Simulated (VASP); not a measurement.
# Al9C in VASP: further runs, part 2 of 2

VASP 6.6.1. The steps go on from the part before.

## (4) Single point, PBE, collinear spin

INCAR

```
PREC = Accurate
ENCUT = 520
EDIFF = 1E-6
ISMEAR = 0
SIGMA = 0.1
LREAL = F
LASPH = T
NELM = 200
ALGO = Normal
ISIF = 2
LWAVE = F
LCHARG = F
ISPIN = 2
MAGMOM = 0 0 0 0 0 0 0 0 0 2
LORBIT = 11
LDIPOL = T
IDIPOL = 3
DIPOL = 0.5 0.5 0.405
GGA = PE
NBANDS = 30
GGA_COMPAT = F
NELMDL = -8
```

KPOINTS

```
regular mesh
0
Gamma
  9 9 1
```

POSCAR

```
Al9C
1.0
    2.8535431553      0.0000000000      0.0000000000
   -1.4267715776      2.4712408633      0.0000000000
    0.0000000000      0.0000000000     35.7605581613
Al C
9 1
Direct
    0.3333333333      0.6666666667      0.1118550774
    0.0000000000      0.0000000000      0.1774403133
    0.6666666667      0.3333333333      0.2430255492
    0.0000000000      0.0000000000      0.3086107852
    0.3333333333      0.6666666667      0.3736276285
    0.0000000000      0.0000000000      0.4386134276
    0.6666666667      0.3333333333      0.5047341701
    0.0000000000      0.0000000000      0.5701287275
    0.3333333333      0.6666666667      0.6364709985
    0.4444444444      0.5555555556      0.6856872326
```

Potentials or basis: VASP PAW PBE potentials, release 64 (Al, C).

On the command line:

```bash
cat potpaw_PBE.64/Al/POTCAR potpaw_PBE.64/C/POTCAR > POTCAR
mpirun -np 1 vasp_std > vasp.out
```

OUTCAR:

```text
PREC = Accurate
   ENCUT = 520
   EDIFF = 1E-6
   ISMEAR = 0
   LREAL = F
   LASPH = T
   NELM = 200
   ISIF = 2
   ISPIN = 2
   LORBIT = 11
   GGA = PE
   NELMDL = -8

 ion  position               nearest neighbor table
   1  0.333  0.667  0.112-   2 2.87   2 2.87   2 2.87
   2  0.000  0.000  0.177-   3 2.87   1 2.87   3 2.87   1 2.87   3 2.87   1 2.87
   3  0.667  0.333  0.243-   2 2.87   2 2.87   2 2.87   4 2.87   4 2.87   4 2.87
   4  0.000  0.000  0.309-   5 2.85   5 2.85   5 2.85   3 2.87   3 2.87   3 2.87
   5  0.333  0.667  0.374-   6 2.85   6 2.85   6 2.85   4 2.85   4 2.85   4 2.85
   6  0.000  0.000  0.439-   5 2.85   5 2.85   5 2.85   7 2.88   7 2.88   7 2.88
   7  0.667  0.333  0.505-   8 2.86   8 2.86   8 2.86   6 2.88   6 2.88   6 2.88
   8  0.000  0.000  0.570-   7 2.86   7 2.86   7 2.86   9 2.89   9 2.89   9 2.89
   9  0.333  0.667  0.636-  10 1.84   8 2.89   8 2.89   8 2.89
  10  0.444  0.556  0.686-   9 1.84

  LATTYP: Found a hexagonal cell.
 ALAT       =     2.8535431553
[... 1707 lines left out ...]
    total drift:                                0.000019     -0.000011     -0.000059

  FREE ENERGIE OF THE ION-ELECTRON SYSTEM (eV)
  ---------------------------------------------------
  free  energy   TOTEN  =       -37.1954327308 eV

  energy  without entropy=      -37.1668556435  energy(sigma->0) =      -37.18114419

 vacuum level on the upper side and lower side of the slab        10.063         6.665

 total charge

# of ion       s       p       d       tot
------------------------------------------
    1        0.452   0.308   0.000   0.760
    2        0.431   0.335   0.000   0.766
    3        0.431   0.339   0.000   0.770
    4        0.433   0.331   0.000   0.764
    5        0.426   0.344   0.000   0.771
    6        0.433   0.332   0.000   0.766
    7        0.430   0.337   0.000   0.767
    8        0.432   0.335   0.000   0.768
    9        0.449   0.386   0.000   0.835
   10        1.032   1.060   0.000   2.091
--------------------------------------------------
tot          4.948   4.108   0.000   9.057

 magnetization (x)

# of ion       s       p       d       tot
------------------------------------------
    1        0.000   0.000   0.000   0.000
    2        0.000   0.000   0.000   0.000
    3        0.000   0.000   0.000   0.000
    4       -0.000   0.000   0.000  -0.000
    5       -0.000  -0.000   0.000  -0.000
    6       -0.000  -0.000   0.000  -0.000
    7       -0.000  -0.000   0.000  -0.000
    8        0.000  -0.000   0.000  -0.000
    9        0.000  -0.000   0.000  -0.000
   10       -0.000  -0.000   0.000  -0.000
--------------------------------------------------
tot         -0.000  -0.000   0.000  -0.000
```

stdout:

```text
POSCAR found type information on POSCAR AlC
 POSCAR found :  2 types and      10 ions
 scaLAPACK will be used
 LDA part: xc-table for (Slater+PW92), standard interpolation
 POSCAR, INCAR and KPOINTS ok, starting setup
 FFT: planning ... GRIDC
 FFT: planning ... GRID_SOFT
 FFT: planning ... GRID
 WAVECAR not read
 entering main loop
```

Run time: 39 min. Hardware: 1 thread of Intel Xeon 8259CL, shared host; peak memory 0.68 GiB.

What came out:

- Free energy: -37.1954 eV
- Largest force: 2.501 eV/Å
- Net moment: 0.00 μB per cell
- Valence electrons inside the program's atomic spheres: Al 0.76, 0.77, 0.83 (each value once); C 2.09

Forces on the atoms (eV/Å):
```
Al   0.002 -0.001 -0.039
Al   0.000  0.000  0.056
Al  -0.005  0.003 -0.050
Al  -0.002  0.001 -0.009
Al   0.015 -0.009  0.039
Al  -0.004  0.002  0.152
Al   0.002 -0.001 -0.232
Al   0.007 -0.004  0.238
Al  -1.117  0.645 -2.143
C    1.101 -0.636  1.988
```

## (5) Single point, PBE, collinear spin

INCAR, as its differences from that of step 4:

```diff
@@ -17,3 +17,3 @@
 IDIPOL = 3
-DIPOL = 0.5 0.5 0.405
+DIPOL = 0.5 0.5 0.409
 GGA = PE
```

KPOINTS

```
Automatic mesh
0
Gamma
  9 9 1
```

POSCAR, as its differences from that of step 4:

```diff
@@ -17,2 +17,2 @@
     0.3333333333      0.6666666667      0.6364709985
-    0.4444444444      0.5555555556      0.6856872326
+    1.2222222222     -0.2222222222      0.7212012196
```

On the command line:

```bash
cat potpaw_PBE.64/Al/POTCAR potpaw_PBE.64/C/POTCAR > POTCAR
mpirun -np 1 vasp_std > vasp.out
```

Run time: 49 min. Hardware: 1 thread of Intel Xeon 8259CL, shared host; peak memory 0.68 GiB.

It converged, with:

```yaml
Free_energy: -35.8926 eV
Largest_force: 0.843 eV/Å
Net_moment: 0.52 μB per cell
Site_moments: Al -0.00, +0.00, -0.01 (each value once); C +0.29 μB
Valence_electrons_inside_the_program's_atomic_spheres: Al 0.76, 0.77, 0.74 (each value once); C 1.94
```

Forces in eV/Å, atoms in the order of the input:
```
Al   0.000  0.000 -0.084
Al   0.001 -0.001  0.036
Al   0.001  0.000  0.003
Al   0.002 -0.001 -0.061
Al   0.000  0.000  0.036
Al  -0.005  0.003  0.124
Al  -0.004  0.002 -0.115
Al  -0.012  0.007  0.031
Al  -0.055  0.032  0.840
C    0.073 -0.042 -0.812
```

Levels at points of the mesh, in eV from the Fermi level:
Spin up:
| k point | band 12 | band 13 | band 14 | band 15 | band 16 | band 17 | band 18 | band 19 | band 20 | band 21 |
| --- | --- | --- | --- | --- | --- | --- | --- | --- | --- | --- |
| (0.00, 0.00, 0.00) | -2.67 | -1.65 | -0.61 | 0.81 | 2.30 | 3.00 | 3.01 | 3.54 | 4.40 | 5.26 |
Spin down:
```tsv
k point	band 11	band 12	band 13	band 14	band 15	band 16	band 17	band 18	band 19	band 20
(0.00, 0.00, 0.00)	-3.98	-2.56	-1.23	-0.15	0.97	2.36	3.37	3.38	3.57	4.44
```

Caveat: a moment this small can come from the mesh or the smearing.

## (6) Overview

| cell | gap on the mesh (eV) | moment (μB) | largest force (eV/Å) |
| --- | --- | --- | --- |
| as given, atomic positions A | none | 0.00 | 2.78 |
| as given, atomic positions B | none | 0.00 | 2.51 |
| as given, atomic positions C | none | 0.00 | 2.50 |
| as given, atomic positions D | none | 0.52 | 0.84 |

Alike in all rows: task single point; level PBE; potentials or basis VASP PAW PBE potentials, release 64 (Al, C); spin collinear; k mesh 9 × 9 × 1; cutoff (eV) 520; smearing gaussian 0.1 eV.

Caveats: a moment this small can come from the mesh or the smearing (at least some runs).

Absolute energies hang on the potentials; compare differences alone.
